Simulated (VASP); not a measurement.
# Y7CdP8O32 (a cell with a defect) in VASP: single point with HSE06

Aim: the single point of Y7CdP8O32 (a cell with a defect) with HSE06.

All numbers are computed with VASP 6.6.1; they aren't measurements. Logs are shortened: lines on timing, memory, paths and dates and some standing lists are left out, and cuts for length are marked.

### 1 The cell of the first run

The cell holds a defect, 48 atoms: a = 9.139 Å, b = 9.139 Å, c = 9.746 Å, α = 57.77°, β = 57.77°, γ = 64.45°.

### 2 Single point, HSE06, collinear spin

POSCAR

```
Y7CdP8O32
1.0
    0.0000000000      6.8918145300      6.0013782900
    6.8918145300      0.0000000000      6.0013782900
    6.8918145300      6.8918145300      0.0000000000
Y Cd P O
7 1 8 32
Direct
    0.0000000000      0.0000000000      0.0000000000
    0.2500000000      0.2500000000      0.2500000000
    0.7500000000      0.7500000000      0.7500000000
    0.1250000000      0.6250000000      0.8750000000
    0.3750000000      0.8750000000      0.1250000000
    0.6250000000      0.1250000000      0.3750000000
    0.8750000000      0.3750000000      0.6250000000
    0.5000000000      0.5000000000      0.5000000000
    0.1250000000      0.6250000000      0.3750000000
    0.3750000000      0.8750000000      0.6250000000
    0.6250000000      0.1250000000      0.8750000000
    0.8968050000      0.3740240000      0.1031950000
    0.0000000000      0.0000000000      0.5000000000
    0.2500000000      0.2500000000      0.7500000000
    0.5000000000      0.5000000000      0.0000000000
    0.7500000000      0.7500000000      0.2500000000
    0.0816650000      0.2570990000      0.7429010000
    0.3316650000      0.5070990000      0.9929010000
    0.5816650000      0.7570990000      0.2429010000
    0.8316650000      0.0070990000      0.4929010000
    0.2066650000      0.8820990000      0.7933350000
    0.4566650000      0.1320990000      0.0433350000
    0.7066650000      0.3820990000      0.2933350000
    0.9566650000      0.6320990000      0.5433350000
    0.1320990000      0.4566650000      0.3679010000
    0.3820990000      0.7066650000      0.6179010000
    0.6320990000      0.9566650000      0.8679010000
    0.8820990000      0.2066650000      0.1179010000
    0.0070990000      0.8316650000      0.6683350000
    0.2570990000      0.0816650000      0.9183350000
    0.5070990000      0.3316650000      0.1683350000
    0.7570990000      0.5816650000      0.4183350000
    0.1683350000      0.9929010000      0.3316650000
    0.4183350000      0.2429010000      0.5816650000
    0.6683350000      0.4929010000      0.8316650000
    0.9183350000      0.7429010000      0.0816650000
    0.0433350000      0.3679010000      0.1320990000
    0.2933350000      0.6179010000      0.3820990000
    0.5433350000      0.8679010000      0.6320990000
    0.7933350000      0.1179010000      0.8820990000
    0.1179010000      0.7933350000      0.2066650000
    0.3679010000      0.0433350000      0.4566650000
    0.6179010000      0.2933350000      0.7066650000
    0.8679010000      0.5433350000      0.9566650000
    0.2429010000      0.4183350000      0.7570990000
    0.4929010000      0.6683350000      0.0070990000
    0.7429010000      0.9183350000      0.2570990000
    0.9929010000      0.1683350000      0.5070990000
```

INCAR.step1

```
SYSTEM = Y7CdP8O32
PREC = Accurate ; ENCUT = 520
EDIFF = 1E-5 ; ISMEAR = 0
SIGMA = 0.01 ; LREAL = Auto
LASPH = .TRUE. ; NELM = 150
ALGO = Normal ; ISIF = 2
LWAVE = .TRUE. ; ISPIN = 2
MAGMOM = 0 0 0 0 0 0 0 0 0 0 0 0 0 0 0 0 0 0 0 0 0 0 1 0 0 0 0 0 0 0 0 0 0 0 0 0 0 0 0 0 0 0 0 0 0 0 0 0 ; LORBIT = 11
NUPDOWN = 1.0 ; LMAXMIX = 4
NBANDS = 194 ; GGA = PE
LUSENCCL = .FALSE.
```

INCAR.step2

```
SYSTEM = Y7CdP8O32
PREC = Accurate ; ENCUT = 520
EDIFF = 1E-6 ; ISMEAR = 0
SIGMA = 0.01 ; LREAL = Auto
LASPH = .TRUE. ; NELM = 150
ALGO = Normal ; ISIF = 2
LWAVE = .FALSE. ; LCHARG = .TRUE.
ISPIN = 2 ; MAGMOM = 0 0 0 0 0 0 0 0 0 0 0 0 0 0 0 0 0 0 0 0 0 0 1 0 0 0 0 0 0 0 0 0 0 0 0 0 0 0 0 0 0 0 0 0 0 0 0 0
LORBIT = 11 ; NUPDOWN = 1.0
LMAXMIX = 4 ; GGA = PE
LHFCALC = .TRUE. ; HFSCREEN = 0.2079
PRECFOCK = Fast ; LELF = .TRUE.
LVHAR = .TRUE. ; NBANDS = 194
ISTART = 1 ; LUSENCCL = .FALSE.
```

KPOINTS

```
Automatic mesh
0
G
  1 1 1
  0 0 0
```

Potentials or basis: VASP PAW PBE potentials, release 64 (Y_sv, Cd, P, O).

Command:

```sh
$ cat potpaw_PBE.64/Y_sv/POTCAR potpaw_PBE.64/Cd/POTCAR potpaw_PBE.64/P/POTCAR potpaw_PBE.64/O/POTCAR > POTCAR
$ cp INCAR.step1 INCAR
$ mpirun -np 1 vasp_gam > vasp.out
$ cp INCAR.step2 INCAR
$ mpirun -np 1 vasp_gam > vasp.out
```

OUTCAR:

```text
SYSTEM = Y7CdP8O32
   PREC = Accurate
   ENCUT = 520
   EDIFF = 1E-6
   ISMEAR = 0
   LREAL = Auto
   LASPH = .TRUE.
   NELM = 150
   ISIF = 2
   ISPIN = 2
   LORBIT = 11
   NUPDOWN = 1.0
   GGA = PE
   LHFCALC = .TRUE.
   HFSCREEN = 0.2079
   PRECFOCK = Fast
   ISTART = 1

 ion  position               nearest neighbor table
   1  0.000  0.000  0.000-  21 2.30  28 2.30  40 2.30  41 2.30  36 2.37  17 2.37  30 2.37  47 2.37
                            14 3.00  16 3.00   6 3.76   7 3.76   4 3.76   5 3.76
   2  0.250  0.250  0.250-  22 2.30  25 2.30  37 2.30  42 2.30  33 2.37  18 2.37  31 2.37  48 2.37
                            13 3.00  15 3.00   6 3.76   7 3.76   4 3.76   5 3.76
   3  0.750  0.750  0.750-  24 2.30  27 2.30  39 2.30  44 2.30  35 2.37  20 2.37  29 2.37  46 2.37
                            13 3.00  15 3.00   6 3.76   7 3.76   4 3.76   5 3.76
   4  0.125  0.625  0.875-  18 2.30  29 2.30  36 2.30  45 2.30  26 2.37  37 2.37  44 2.37  21 2.37
                            12 2.88  10 3.00   3 3.76   8 3.76   1 3.76   2 3.76
   5  0.375  0.875  0.125-  19 2.30  30 2.30  33 2.30  46 2.30  27 2.37  38 2.37  41 2.37  22 2.37
                             9 3.00  11 3.00   3 3.76   8 3.76   1 3.76   2 3.76
   6  0.625  0.125  0.375-  20 2.30  31 2.30  34 2.30  47 2.30  28 2.37  39 2.37  42 2.37  23 2.37
                            10 3.00  12 3.13   3 3.76   8 3.76   1 3.76   2 3.76
   7  0.875  0.375  0.625-  17 2.30  32 2.30  35 2.30  48 2.30  25 2.37  40 2.37  43 2.37  24 2.37
                             9 3.00  11 3.00   3 3.76   8 3.76   1 3.76   2 3.76
   8  0.500  0.500  0.500-  23 2.30  26 2.30  38 2.30  43 2.30  34 2.37  19 2.37  32 2.37  45 2.37
                            14 3.00  16 3.00   6 3.76   7 3.76   4 3.76   5 3.76
   9  0.125  0.625  0.375-  24 1.55  25 1.55  38 1.55  41 1.55   5 3.00   7 3.00
[... 37 lines left out ...]
  47  0.743  0.918  0.257-  16 1.55   6 2.30   1 2.37
  48  0.993  0.168  0.507-  13 1.55   7 2.30   2 2.37

  LATTYP: Found a body centered tetragonal cell.
 ALAT       =     9.7464975777
 C/A-ratio  =     1.2314943378

  Lattice vectors:

 A1 = (   0.0000000000,  -6.8918145300,  -6.0013782900)
 A2 = (   0.0000000000,   6.8918145300,  -6.0013782900)
 A3 = (   6.8918145300,   0.0000000000,   6.0013782900)

Analysis of symmetry for initial positions (statically):
=====================================================================
 Subroutine PRICEL returns:
 Original cell was already a primitive cell.

 Routine SETGRP: Setting up the symmetry group for a
 body centered tetragonal supercell.

 Subroutine GETGRP returns: Found  2 space group operations
 (whereof  2 operations were pure point group operations)
 out of a pool of 16 trial point group operations.

The static configuration has the point symmetry C_1h.

Analysis of symmetry for dynamics (positions and initial velocities):
=====================================================================
 Subroutine PRICEL returns:
 Original cell was already a primitive cell.

 Routine SETGRP: Setting up the symmetry group for a
 body centered tetragonal supercell.

 Subroutine GETGRP returns: Found  2 space group operations
 (whereof  2 operations were pure point group operations)
 out of a pool of 16 trial point group operations.

The dynamic configuration has the point symmetry C_1h.

Analysis of structural, dynamic, and magnetic symmetry:
=====================================================================
 Subroutine PRICEL returns:
 Original cell was already a primitive cell.

 Routine SETGRP: Setting up the symmetry group for a
 body centered tetragonal supercell.

 Subroutine GETGRP returns: Found  2 space group operations
[... 169 lines left out ...]
   ENCUT  =  520.0 eV  38.22 Ry    6.18 a.u.  16.99 16.99 18.12*2*pi/ulx,y,z
   NELM   =    150;   NELMIN=  2; NELMDL=  0     # of ELM steps
   EDIFF  = 0.1E-05   stopping-criterion for ELM
   LREAL  =      T    real-space projection
   EDIFFG = 0.1E-04   stopping-criterion for IOM
   NSW    =      0    number of steps for IOM
   IBRION =     -1    ionic relax: 0-MD 1-quasi-New 2-CG
   NFREE  =      0    steps in history (QN), initial steepest desc. (CG)
   ISIF   =      2    stress and relaxation
   ISYM   =      3    0-nonsym 1-usesym 2-fastsym
   POTIM  = 0.5000    time-step for ionic-motion
   TEBEG  =    0.0;   TEEND  =   0.0 temperature during run
   PSTRESS=    0.0 pullay stress
   NELECT =     321.0000    total number of electrons
   NUPDOWN=       1.0000    fix difference up-down
   EMIN   =  10.00;   EMAX   =-10.00  energy-range for DOS
   EFERMI =   0.00;   METHOD = LEGACY
   ISMEAR =     0;   SIGMA  =   0.01  broadening in eV -4-tet -1-fermi 0-gaus
   EFERMI_NEDOS =   21; number of points for ismear=-14 and -15
   IALGO  =     38    algorithm
   IMIX   =      1    mixing-type and parameters
     AMIX     =   0.40;   BMIX     =  1.00
     AMIX_MAG =   1.60;   BMIX_MAG =  1.00
  volume/ion in A,a.u.               =      11.88        80.15
  Fermi-wavevector in a.u.,A,eV,Ry     =   1.351846  2.554618 24.864467  1.827487
  Thomas-Fermi vector in A             =   2.479234
   LORBIT       =     11    0 simple, 1 ext, 2 COOP (PROOUT), +10 PAW based schemes
   GGA     = PE    functional components
   LHFCALC =     T    Hartree Fock is set to
   PRECFOCK=fast      Normal, Fast or Accurate (Low or Medium for compatibility)
   ENCUT4O =  -1.0   cutoff for four orbital integrals eV
   NKREDX  =     1    reduce k-point grid by
   NKREDY  =     1    reduce k-point grid by
   NKREDZ  =     1    reduce k-point grid by
   AEXX    =    0.2500 exact exchange contribution
   HFSCREEN=    0.2079 screening length (either q_TF or 0.3 A-1)
   HFSCREENC=   0.2079 screening length for correlation (either q_TF or 0.3 A-1)
   ENCUTFOCK=  -1.0 apply spherical cutoff to Coloumb kernel
   IVDW    =     0    specifies the selected vdW correction
   LEPSILON=     F    determine dielectric tensor
   LRPA    =     F    only Hartree local field effects (RPA)
 spin polarized calculation
 Gauss-broadening in eV      SIGMA  =   0.01
  energy-cutoff  :      520.00
  volume of cell :      570.10
 maximum number of plane-waves:      7638
 NGX is ok and might be reduce to    70
  NGX = 36; NGY = 36; NGZ = 40

 number of electron     320.9999981 magnetization       1.0000000

 Free energy of the ion-electron system (eV)
  ---------------------------------------------------
  ext. energy  EPLUGINS =         0.00000000
  ---------------------------------------------------
  free energy    TOTEN  =      -472.83906738 eV

  energy without entropy =     -472.83906738  energy(sigma->0) =     -472.83906738

 E-fermi :   1.2154     XC(G=0):  -8.6021

 val. band max:        1.1166497907   @ k =   0.0000   0.0000   0.0000
 cond. band min:       1.9431143515   @ k =   0.0000   0.0000   0.0000
 fundamental gap:      0.8264645609
 Fermi energy:         1.2154112268

 spin component 1

 k-point     1 :       0.0000    0.0000    0.0000
  band No.  band energies     occupation
      1     -41.2160      1.00000
      2     -41.1679      1.00000
      3     -41.1650      1.00000
      4     -41.1488      1.00000
      5     -41.0247      1.00000
      6     -40.7979      1.00000
[... 164 lines left out ...]
    171       9.9866      0.00000
    172      10.0216      0.00000
 Fermi energy:         1.2154112268

 spin component 2

 k-point     1 :       0.0000    0.0000    0.0000
  band No.  band energies     occupation
      1     -41.2204      1.00000
      2     -41.1680      1.00000
      3     -41.1651      1.00000
      4     -41.1487      1.00000
      5     -41.0253      1.00000
      6     -40.7982      1.00000
[... 164 lines left out ...]
    171       9.9952      0.00000
    172      10.1075      0.00000
 [bands above 172 left out]

------------------------ aborting loop because EDIFF is reached ----------------------------------------

  FORCE on cell =-STRESS in cart. coord.  units (eV):
  Direction    XX          YY          ZZ          XY          YZ          ZX
  --------------------------------------------------------------------------------------
  -------------------------------------------------------------------------------------
  Total       -5.9784914     -2.4689934     -3.2018874      0.0000000      0.0000000      1.2576970
  in kB      -16.8017310     -6.9387677     -8.9984658      0.0000000      0.0000000      3.5345852
  external PRESSURE =     -10.9129882 kB  Pullay stress =       0.0000000 kB

 VOLUME and BASIS-vectors are now :
 -----------------------------------------------------------------------------
  energy-cutoff  :      520.00
  volume of cell :      570.10
      direct lattice vectors                 reciprocal lattice vectors
     0.000000000  6.891814530  6.001378290    -0.072549834  0.072549834  0.083314195
     6.891814530  0.000000000  6.001378290     0.072549834 -0.072549834  0.083314195
     6.891814530  6.891814530  0.000000000     0.072549834  0.072549834 -0.083314195

 POSITION                                       TOTAL-FORCE (eV/Angst)
 -----------------------------------------------------------------------------------
      0.00000      0.00000      0.00000        -0.743811     -0.000000     -0.107400
      3.44591      3.44591      3.00069         0.010386      0.797241      0.095270
     10.33772     10.33772      9.00207         0.010386     -0.797241      0.095270
     10.33772      6.89181      4.50103        -0.458324     -0.000000      1.981558
      6.89181      3.44591      7.50172         0.020873      0.474233     -0.237989
      3.44591      6.89181      4.50103         0.228796     -0.000000     -1.366021
[... 40 lines left out ...]
      8.10087      6.89181      9.96971        -0.373809     -0.000000     -0.134552
      4.65497     10.33772      6.96902        -0.819933     -0.131279     -0.495559
 -----------------------------------------------------------------------------------
    total drift:                               -0.005862     -0.000614      0.001197

  FREE ENERGIE OF THE ION-ELECTRON SYSTEM (eV)
  ---------------------------------------------------
  free  energy   TOTEN  =      -472.8390673835 eV

  energy  without entropy=     -472.8390673835  energy(sigma->0) =     -472.83906738

 total charge

# of ion       s       p       d       f       tot
--------------------------------------------------
    1        2.143   6.444   0.847   0.146   9.580
    2        2.142   6.441   0.838   0.146   9.566
    3        2.142   6.441   0.838   0.146   9.566
    4        2.143   6.443   0.845   0.146   9.577
    5        2.142   6.442   0.841   0.146   9.571
    6        2.142   6.440   0.838   0.144   9.563
[... 40 lines left out ...]
   47        1.567   3.647   0.000   0.000   5.214
   48        1.568   3.644   0.000   0.000   5.212
--------------------------------------------------
tot         72.697 173.583  15.616   1.018 262.915

 magnetization (x)

# of ion       s       p       d       f       tot
--------------------------------------------------
    1       -0.000  -0.000  -0.001  -0.000  -0.001
    2       -0.000  -0.000  -0.000  -0.000  -0.000
    3       -0.000  -0.000  -0.000  -0.000  -0.000
    4       -0.000  -0.000   0.001   0.000   0.001
    5       -0.000  -0.000  -0.001  -0.000  -0.001
    6       -0.001  -0.004  -0.006  -0.000  -0.011
[... 40 lines left out ...]
   47        0.000   0.009   0.000   0.000   0.009
   48       -0.000  -0.000   0.000   0.000  -0.000
--------------------------------------------------
tot          0.009   0.836  -0.006  -0.001   0.838
```

Wall time 35 min (1 × NVIDIA H100 80GB with 1 thread of AMD EPYC 7R13 (Zen 3), shared host); peak memory 1.7 GiB.

What came out:

```yaml
Free_energy: -472.8391 eV
Pressure: -1.1 GPa
Largest_force: 3.936 eV/Å
Net_moment: 1.00 μB per cell
Site_moments: Y -0.00, +0.00, -0.01 (each value once); Cd -0.00; P -0.00, -0.01 (each value once); O +0.00, +0.04, +0.02, +0.01, +0.63, -0.00, +0.03 (each value once) μB
Valence_electrons_inside_the_program's_atomic_spheres: Y 9.58, 9.57, 9.56 (each value once); Cd 10.17; P 2.40, 2.46 (each value once); O 5.21, 5.19, 4.93, 5.18, 5.23, 5.20, 5.22, 5.26 (each value once)
```

Forces in eV/Å, atoms in the order of the input:
```
Y   -0.744  0.000 -0.107
Y    0.010  0.797  0.095
Y    0.010 -0.797  0.095
Y   -0.458  0.000  1.982
Y    0.021  0.474 -0.238
Y    0.229  0.000 -1.366
Y    0.021 -0.474 -0.238
Cd   0.946  0.000 -0.258
P   -0.065  0.859  0.596
P   -0.916  0.000 -0.632
P   -0.065 -0.859  0.596
P    1.504  0.000 -3.638
P   -0.044  0.487  0.192
P   -0.380  0.000  1.517
P   -0.044 -0.487  0.192
P    0.154  0.000 -1.260
O    0.155  0.496  0.146
O    0.060  0.749  0.339
O   -0.216  0.366  1.116
O    0.054  0.238  0.663
O   -0.271  0.000  0.360
O   -0.351  0.081  0.314
O   -1.817  0.000  2.020
O   -0.351 -0.081  0.314
O    0.381 -0.135  0.324
O    1.589  0.000  0.648
O    0.381  0.135  0.324
O    0.263  0.000  0.997
O    0.060 -0.749  0.339
O    0.155 -0.496  0.146
O    0.054 -0.238  0.663
O   -0.216 -0.366  1.116
O    0.832 -0.227 -0.499
O    0.118  0.000 -0.992
O    0.832  0.227 -0.499
O    0.242  0.000 -0.307
O   -0.191  0.412  0.122
O   -0.070 -1.461 -0.699
O    0.098 -0.425 -0.178
O    0.042 -0.237 -0.482
O    0.042  0.237 -0.482
O    0.098  0.425 -0.178
O   -0.070  1.461 -0.699
O   -0.191 -0.412  0.122
O    0.125  0.000 -1.459
O   -0.820  0.131 -0.496
O   -0.374  0.000 -0.135
O   -0.820 -0.131 -0.496
```

Stress tensor (GPa, compression positive):
```
-1.68  0.00  0.35
 0.00 -0.69  0.00
 0.35  0.00 -0.90
```

Caveat: the k points lie up to 0.83 Å⁻¹ apart, too coarse for converged energies, forces and pressures; the PAW data sets were made with another functional, which shifts forces and pressure a little; the total moment is fixed, so each spin has its own Fermi level and the state may be an excited one.
